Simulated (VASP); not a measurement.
# TaRu (Pm-3m) in VASP: notebook

Runs on TaRu. Level: r2SCAN. Tasks: single point.

Program: VASP 6.6.1. These are calculated values, not measurements. Logs are shortened: lines on timing, memory, paths and dates and some standing lists are left out, and cuts for length are marked.

## (1) The structure

Symmetry: Pm-3m, No. 221, cubic system. Conventional cell: a = 3.082 Å, b = 3.082 Å, c = 3.082 Å, α = 90.00°, β = 90.00°, γ = 90.00°. Ta (site symmetry m-3m) is surrounded by 8 Ru at 2.67 Å. Ru (site symmetry m-3m) has 8 Ta at 2.67 Å as nearest neighbours.

## (2) Single point, r2SCAN

The input, POSCAR:

```
TaRu
1.0
    3.0815082856      0.0000000000      0.0000000000
    0.0000000000      3.0815082856      0.0000000000
    0.0000000000      0.0000000000      3.0815082856
Ta Ru
1 1
Direct
    0.5000000000      0.5000000000      0.5000000000
    0.0000000000      0.0000000000      0.0000000000
```

The input, INCAR.step1:

```
SYSTEM = TaRu
PREC = Accurate
ENCUT = 520
ISMEAR = 1
SIGMA = 0.1
LREAL = .False.
LASPH = .True.
NELM = 80
NBANDS = 20
GGA = PE
ALGO = Normal
EDIFF = 1E-4
LWAVE = .True.
LCHARG = .False.
```

The input, INCAR.step2:

```
SYSTEM = TaRu
PREC = Accurate
ENCUT = 520
EDIFF = 1E-6
ISMEAR = 1
SIGMA = 0.1
LREAL = .False.
LASPH = .True.
NELM = 80
ALGO = Normal
ISIF = 2
LWAVE = .False.
LCHARG = .True.
METAGGA = R2SCAN
LMIXTAU = .True.
LELF = .True.
LVHAR = .True.
NBANDS = 20
ISTART = 1
```

The input, KPOINTS:

```
Automatic mesh
0
Gamma
  4 4 4
  0.5 0.5 0.5
```

Potentials or basis: VASP PAW PBE potentials, release 64 (Ta_pv, Ru_pv).

Launch:

```
cat potpaw_PBE.64/Ta_pv/POTCAR potpaw_PBE.64/Ru_pv/POTCAR > POTCAR
cp INCAR.step1 INCAR
mpirun -np 1 vasp_std > vasp.out
cp INCAR.step2 INCAR
mpirun -np 1 vasp_std > vasp.out
```

OUTCAR:

```text
SYSTEM = TaRu
   PREC = Accurate
   ENCUT = 520
   EDIFF = 1E-6
   ISMEAR = 1
   LREAL = .False.
   LASPH = .True.
   NELM = 80
   ISIF = 2
   METAGGA = R2SCAN
   ISTART = 1

 ion  position               nearest neighbor table
   1  0.500  0.500  0.500-   2 2.67   2 2.67   2 2.67   2 2.67   2 2.67   2 2.67   2 2.67   2 2.67

   2  0.000  0.000  0.000-   1 2.67   1 2.67   1 2.67   1 2.67   1 2.67   1 2.67   1 2.67   1 2.67

  LATTYP: Found a simple cubic cell.
 ALAT       =     3.0815082856

  Lattice vectors:

 A1 = (   3.0815082856,   0.0000000000,   0.0000000000)
 A2 = (   0.0000000000,   3.0815082856,   0.0000000000)
 A3 = (   0.0000000000,   0.0000000000,   3.0815082856)

Analysis of symmetry for initial positions (statically):
=====================================================================
 Subroutine PRICEL returns:
 Original cell was already a primitive cell.

 Routine SETGRP: Setting up the symmetry group for a
 simple cubic supercell.

 Subroutine GETGRP returns: Found 48 space group operations
 (whereof 48 operations were pure point group operations)
 out of a pool of 48 trial point group operations.

The static configuration has the point symmetry O_h .

Analysis of symmetry for dynamics (positions and initial velocities):
=====================================================================
 Subroutine PRICEL returns:
 Original cell was already a primitive cell.

 Routine SETGRP: Setting up the symmetry group for a
 simple cubic supercell.

 Subroutine GETGRP returns: Found 48 space group operations
 (whereof 48 operations were pure point group operations)
 out of a pool of 48 trial point group operations.

The dynamic configuration has the point symmetry O_h .

 Subroutine INISYM returns: Found 48 space group operations
 (whereof 48 operations are pure point group operations),
 and found     1 'primitive' translations

----------------------------------------------------------------------------------------

                                     Primitive cell

  volume of cell :      29.2611

  direct lattice vectors                    reciprocal lattice vectors
     3.081508286  0.000000000  0.000000000     0.324516408  0.000000000  0.000000000
     0.000000000  3.081508286  0.000000000     0.000000000  0.324516408  0.000000000
     0.000000000  0.000000000  3.081508286     0.000000000  0.000000000  0.324516408

  length of vectors
     3.081508286  3.081508286  3.081508286     0.324516408  0.324516408  0.324516408

[... 58 lines left out ...]
   NELM   =     80;   NELMIN=  2; NELMDL=  0     # of ELM steps
   EDIFF  = 0.1E-05   stopping-criterion for ELM
   LREAL  =      F    real-space projection
   EDIFFG = 0.1E-04   stopping-criterion for IOM
   NSW    =      0    number of steps for IOM
   IBRION =     -1    ionic relax: 0-MD 1-quasi-New 2-CG
   NFREE  =      0    steps in history (QN), initial steepest desc. (CG)
   ISIF   =      2    stress and relaxation
   ISYM   =      2    0-nonsym 1-usesym 2-fastsym
   POTIM  = 0.5000    time-step for ionic-motion
   TEBEG  =    0.0;   TEEND  =   0.0 temperature during run
   PSTRESS=    0.0 pullay stress
   NELECT =      25.0000    total number of electrons
   NUPDOWN=      -1.0000    fix difference up-down
   EMIN   =  10.00;   EMAX   =-10.00  energy-range for DOS
   EFERMI =   0.00;   METHOD = LEGACY
   ISMEAR =     1;   SIGMA  =   0.10  broadening in eV -4-tet -1-fermi 0-gaus
   EFERMI_NEDOS =   21; number of points for ismear=-14 and -15
   IALGO  =     38    algorithm
   IMIX   =      4    mixing-type and parameters
     AMIX     =   0.40;   BMIX     =  1.00
     AMIX_MAG =   1.60;   BMIX_MAG =  1.00
  volume/ion in A,a.u.               =      14.63        98.73
  Fermi-wavevector in a.u.,A,eV,Ry     =   1.553429  2.935556 32.832798  2.413143
  Thomas-Fermi vector in A             =   2.657661
   LORBIT       =      0    0 simple, 1 ext, 2 COOP (PROOUT), +10 PAW based schemes
   METAGGA = R2SCAN    functional components
   LHFCALC =     F    Hartree Fock is set to
   AEXX    =    0.0000 exact exchange contribution
   IVDW    =     0    specifies the selected vdW correction
   LEPSILON=     F    determine dielectric tensor
   LRPA    =     F    only Hartree local field effects (RPA)
 non-spin polarized calculation
 Methfessel and Paxton  Order N= 1 SIGMA  =   0.10
  energy-cutoff  :      520.00
  volume of cell :       29.26
 maximum number of plane-waves:       794
 NGX is ok and might be reduce to    24
   NGX = 11   NGY = 11   NGZ = 11

 number of electron      25.0000010 magnetization

 Free energy of the ion-electron system (eV)
  ---------------------------------------------------
  ext. energy  EPLUGINS =         0.00000000
  ---------------------------------------------------
  free energy    TOTEN  =       -74.63302656 eV

  energy without entropy =      -74.62397387  energy(sigma->0) =      -74.63000900

 E-fermi :  10.9200     XC(G=0): -14.9794

 val. band max:        9.9353615477   @ k =   0.3750   0.1250   0.1250
 cond. band min:      10.9363784343   @ k =   0.3750   0.3750   0.3750
 fundamental gap:      1.0010168866
 Fermi energy:        10.9199896214

 k-point     1 :       0.1250    0.1250    0.1250
  band No.  band energies     occupation
      1     -34.1986      2.00000
      2     -34.1986      2.00000
      3     -34.1830      2.00000
      4     -25.6621      2.00000
      5     -25.6195      2.00000
      6     -25.6195      2.00000
[... 81 lines left out ...]
     19      20.7486      0.00000
     20      20.9428      0.00000

------------------------ aborting loop because EDIFF is reached ----------------------------------------

  FORCE on cell =-STRESS in cart. coord.  units (eV):
  Direction    XX          YY          ZZ          XY          YZ          ZX
  --------------------------------------------------------------------------------------
  -------------------------------------------------------------------------------------
  Total        3.9233461      3.9233461      3.9233461      0.0000000      0.0000000      0.0000000
  in kB      214.8212205    214.8212205    214.8212205      0.0000000      0.0000000      0.0000000
  external PRESSURE =     214.8212205 kB  Pullay stress =       0.0000000 kB

 VOLUME and BASIS-vectors are now :
 -----------------------------------------------------------------------------
  energy-cutoff  :      520.00
  volume of cell :       29.26
      direct lattice vectors                 reciprocal lattice vectors
     3.081508286  0.000000000  0.000000000     0.324516408  0.000000000  0.000000000
     0.000000000  3.081508286  0.000000000     0.000000000  0.324516408  0.000000000
     0.000000000  0.000000000  3.081508286     0.000000000  0.000000000  0.324516408

 POSITION                                       TOTAL-FORCE (eV/Angst)
 -----------------------------------------------------------------------------------
      1.54075      1.54075      1.54075         0.000000      0.000000      0.000000
      0.00000      0.00000      0.00000         0.000000      0.000000      0.000000
 -----------------------------------------------------------------------------------
    total drift:                                0.000000      0.000000     -0.000000

  FREE ENERGIE OF THE ION-ELECTRON SYSTEM (eV)
  ---------------------------------------------------
  free  energy   TOTEN  =       -74.6330265620 eV

  energy  without entropy=      -74.6239738729  energy(sigma->0) =      -74.63000900
```

OUTCAR.step1:

```text
SYSTEM = TaRu
   PREC = Accurate
   ENCUT = 520
   ISMEAR = 1
   LREAL = .False.
   LASPH = .True.
[... 293 lines left out ...]
      1.54075      1.54075      1.54075         0.000000      0.000000      0.000000
      0.00000      0.00000      0.00000         0.000000      0.000000      0.000000
 -----------------------------------------------------------------------------------
    total drift:                                0.000000      0.000000     -0.000000

  FREE ENERGIE OF THE ION-ELECTRON SYSTEM (eV)
  ---------------------------------------------------
  free  energy   TOTEN  =       -21.5228518324 eV

  energy  without entropy=      -21.5139901392  energy(sigma->0) =      -21.51989793
```

OSZICAR.step1:

```text
N       E                     dE             d eps       ncg     rms          rms(c)
DAV:   1     0.230816715901E+03    0.23082E+03   -0.14216E+04   160   0.131E+03
DAV:   2    -0.169217622264E+02   -0.24774E+03   -0.24256E+03   164   0.403E+02
DAV:   3    -0.224989341560E+02   -0.55772E+01   -0.55269E+01   196   0.619E+01
DAV:   4    -0.225334185922E+02   -0.34484E-01   -0.34468E-01   180   0.497E+00
DAV:   5    -0.225337266618E+02   -0.30807E-03   -0.30804E-03   204   0.454E-01    0.209E+01
DAV:   6    -0.217757267495E+02    0.75800E+00   -0.16453E+00   180   0.110E+01    0.917E+00
DAV:   7    -0.217110318114E+02    0.64695E-01   -0.19432E+00   184   0.805E+00    0.491E+00
DAV:   8    -0.215258721553E+02    0.18516E+00   -0.98781E-01   176   0.611E+00    0.645E-01
DAV:   9    -0.215230389660E+02    0.28332E-02   -0.13561E-02   184   0.977E-01    0.170E-01
DAV:  10    -0.215228603900E+02    0.17858E-03   -0.11621E-03   184   0.206E-01    0.568E-02
DAV:  11    -0.215228518324E+02    0.85576E-05   -0.22962E-05   108   0.382E-02
   1 F= -.21522852E+02 E0= -.21519898E+02  d E =-.886169E-02
```

Run time: 14 s. Hardware: 1 thread of Intel Xeon Platinum 8375C at 2.90GHz (Ice Lake), shared host; peak memory 0.14 GiB.

Results:

```yaml
Free_energy: -74.6330 eV
Pressure: 21.5 GPa
Band_gap_on_the_k_mesh: none (metal or under the smearing width)
```

Levels at points of the mesh, in eV from the Fermi level:
| k point | band 9 | band 10 | band 11 | band 12 | band 13 | band 14 | band 15 | band 16 |
| --- | --- | --- | --- | --- | --- | --- | --- | --- |
| (0.12, 0.12, 0.12) | -6.57 | -3.56 | -3.56 | -2.51 | 0.61 | 0.61 | 0.96 | 3.22 |

Caveat: the k mesh is coarse (spacing up to 0.51 Å⁻¹), so the values aren't converged; so large a pressure means that the cell lies far from this level's equilibrium, or that cutoff or potentials fall short; the potentials were made for another functional, which shifts forces and pressure. The run has no spin-orbit coupling, so splittings on Ta are missing.

## (3) Single point, r2SCAN

This run uses another cell than the first one, of 15.31 Å³/atom, 1.047 times its volume.

The input, POSCAR:

```
TaRu
1.0
    3.1287378402      0.0000000000      0.0000000000
    0.0000000000      3.1287378402      0.0000000000
    0.0000000000      0.0000000000      3.1287378402
Ta Ru
1 1
Direct
    0.5000000000      0.5000000000      0.5000000000
    0.0000000000      0.0000000000      0.0000000000
```

The input, INCAR.step1:

```
SYSTEM = TaRu
  PREC = Accurate
  ENCUT = 520
  ISMEAR = 1
  SIGMA = 0.1
  LREAL = .False.
  LASPH = .True.
  NELM = 60
  NBANDS = 20
  GGA = PE
  ALGO = Normal
  EDIFF = 1E-4
  LWAVE = .True.
  LCHARG = .False.
```

The input, INCAR.step2:

```
SYSTEM = TaRu
  PREC = Accurate
  ENCUT = 520
  EDIFF = 1E-7
  ISMEAR = 1
  SIGMA = 0.1
  LREAL = .False.
  LASPH = .True.
  NELM = 60
  ALGO = Normal
  ISIF = 2
  LWAVE = .False.
  LCHARG = .False.
  METAGGA = R2SCAN
  LMIXTAU = .True.
  NBANDS = 20
  ISTART = 1
```

KPOINTS is that of step 2.

Potentials or basis: VASP PAW PBE potentials, release 64 (Ta_pv, Ru_pv).

Launch:

```
cat potpaw_PBE.64/Ta_pv/POTCAR potpaw_PBE.64/Ru_pv/POTCAR > POTCAR
cp INCAR.step1 INCAR
mpirun -np 1 vasp_std > vasp.out
cp INCAR.step2 INCAR
mpirun -np 1 vasp_std > vasp.out
```

Wall time 13 s (1 thread of Intel Xeon Platinum 8375C at 2.90GHz (Ice Lake), shared host); peak memory 0.14 GiB.

The run converged. Its results:

```
Free energy            : -74.7493 eV
Pressure               : 6.3 GPa
Band gap on the k mesh : none (metal or under the smearing width)
```

Levels at points of the mesh, in eV from the Fermi level:
| k point | band 10 | band 11 | band 12 | band 13 | band 14 | band 15 |
| --- | --- | --- | --- | --- | --- | --- |
| (0.12, 0.12, 0.12) | -3.35 | -3.35 | -2.38 | 0.62 | 0.62 | 0.95 |

Caveat: the k mesh is coarse (spacing up to 0.50 Å⁻¹), so the values aren't converged; the PAW data sets were made with another functional, which shifts forces and pressure a little. The run has no spin-orbit coupling, so splittings on Ta are missing.

## (4) Single point, r2SCAN

This run uses another cell than the first one, of 15.07 Å³/atom, 1.030 times its volume.

The input, POSCAR:

```
TaRu
1.0
    3.1119345838      0.0000000000      0.0000000000
    0.0000000000      3.1119345838      0.0000000000
    0.0000000000      0.0000000000      3.1119345838
Ta Ru
1 1
Direct
    0.5000000000      0.5000000000      0.5000000000
    0.0000000000      0.0000000000      0.0000000000
```

The input, INCAR.step1:

```
PREC = Accurate
ENCUT = 520
ISMEAR = 1
SIGMA = 0.1
LREAL = False
LASPH = True
NELM = 100
NBANDS = 20
GGA = PE
ALGO = Normal
EDIFF = 1E-4
LWAVE = True
LCHARG = False
```

The input, INCAR.step2:

```
PREC = Accurate
ENCUT = 520
EDIFF = 1E-6
ISMEAR = 1
SIGMA = 0.1
LREAL = False
LASPH = True
NELM = 100
ALGO = Normal
ISIF = 2
LWAVE = False
LCHARG = True
METAGGA = R2SCAN
LMIXTAU = True
LELF = True
LVHAR = True
NBANDS = 20
ISTART = 1
```

KPOINTS is that of step 3.

Launch:

```
cat potpaw_PBE.64/Ta_pv/POTCAR potpaw_PBE.64/Ru_pv/POTCAR > POTCAR
cp INCAR.step1 INCAR
mpirun -np 1 vasp_std > vasp.out
cp INCAR.step2 INCAR
mpirun -np 1 vasp_std > vasp.out
```

It took 15 s on 1 thread of Intel Xeon Platinum 8375C at 2.90GHz (Ice Lake), shared host; peak memory 0.14 GiB.

It converged, with:

| Quantity | Value |
| --- | --- |
| Free energy | -74.7223 eV |
| Pressure | 11.3 GPa |
| Band gap on the k mesh | none (metal or under the smearing width) |

Levels at points of the mesh, in eV from the Fermi level:
| k point | band 8 | band 9 | band 10 | band 11 | band 12 | band 13 | band 14 | band 15 | band 16 | band 17 |
| --- | --- | --- | --- | --- | --- | --- | --- | --- | --- | --- |
| (0.12, 0.12, 0.12) | -6.30 | -6.30 | -3.42 | -3.42 | -2.42 | 0.62 | 0.62 | 0.96 | 3.12 | 3.12 |

Caveat: the k mesh is coarse (spacing up to 0.50 Å⁻¹), so the values aren't converged; the PAW data sets were made with another functional, which shifts forces and pressure a little.

## (5) Single point, r2SCAN

This run uses another cell than the first one, of 15.58 Å³/atom, 1.065 times its volume.

The input, POSCAR:

```
TaRu
1.0
    3.1470446766      0.0000000000      0.0000000000
    0.0000000000      3.1470446766      0.0000000000
    0.0000000000      0.0000000000      3.1470446766
Ta Ru
1 1
Direct
    0.5000000000      0.5000000000      0.5000000000
    0.0000000000      0.0000000000      0.0000000000
```

The input, INCAR.step1:

```
SYSTEM = TaRu
PREC = Accurate ; ENCUT = 520
ISMEAR = 1 ; SIGMA = 0.1
LREAL = .False. ; LASPH = .True.
NELM = 100 ; NBANDS = 20
GGA = PE ; ALGO = Normal
EDIFF = 1E-4 ; LWAVE = .True.
LCHARG = .False.
```

The input, INCAR.step2:

```
SYSTEM = TaRu
PREC = Accurate ; ENCUT = 520
EDIFF = 1E-7 ; ISMEAR = 1
SIGMA = 0.1 ; LREAL = .False.
LASPH = .True. ; NELM = 100
ALGO = Normal ; ISIF = 2
LWAVE = .False. ; LCHARG = .False.
METAGGA = R2SCAN ; LMIXTAU = .True.
NBANDS = 20 ; ISTART = 1
```

KPOINTS is that of step 4.

Launch:

```
cat potpaw_PBE.64/Ta_pv/POTCAR potpaw_PBE.64/Ru_pv/POTCAR > POTCAR
cp INCAR.step1 INCAR
mpirun -np 1 vasp_std > vasp.out
cp INCAR.step2 INCAR
mpirun -np 1 vasp_std > vasp.out
```

Wall time 14 s (1 thread of Intel Xeon Platinum 8375C at 2.90GHz (Ice Lake), shared host); peak memory 0.14 GiB.

It converged, with:

```
Free energy            : -74.7619 eV
Pressure               : 1.1 GPa
Band gap on the k mesh : none (metal or under the smearing width)
```

Levels at points of the mesh, in eV from the Fermi level:
```
           k point  band 10  band 11  band 12  band 13  band 14  band 15
(0.12, 0.12, 0.12)    -3.27    -3.27    -2.33     0.62     0.62     0.95
```

Caveat: the k mesh is coarse (spacing up to 0.50 Å⁻¹), so the values aren't converged; the PAW data sets were made with another functional, which shifts forces and pressure a little.

## (6) Overview

| cell | gap on the mesh (eV) | pressure (GPa) |
| --- | --- | --- |
| Pm-3m, 14.63 Å³/atom | none | 21.5 |
| Pm-3m, 15.31 Å³/atom | none | 6.3 |
| Pm-3m, 15.07 Å³/atom | none | 11.3 |
| Pm-3m, 15.58 Å³/atom | none | 1.1 |

Alike in all rows: task single point; level r2SCAN; potentials or basis VASP PAW PBE potentials, release 64 (Ta_pv, Ru_pv); no spin polarisation; k mesh 4 × 4 × 4, shifted; cutoff (eV) 520; smearing methfessel-paxton 0.1 eV; the mesh is coarse, so values aren't converged.

Caveats: all runs use coarse meshes; the PAW data sets were made with another functional, which shifts forces and pressure a little (some runs); so large a pressure means that the cell lies far from this level's equilibrium, or that cutoff or potentials fall short (some runs); the potentials were made for another functional, which shifts forces and pressure (some runs).

Total energies depend on the potentials used, so only differences within one code and one set of settings carry meaning.
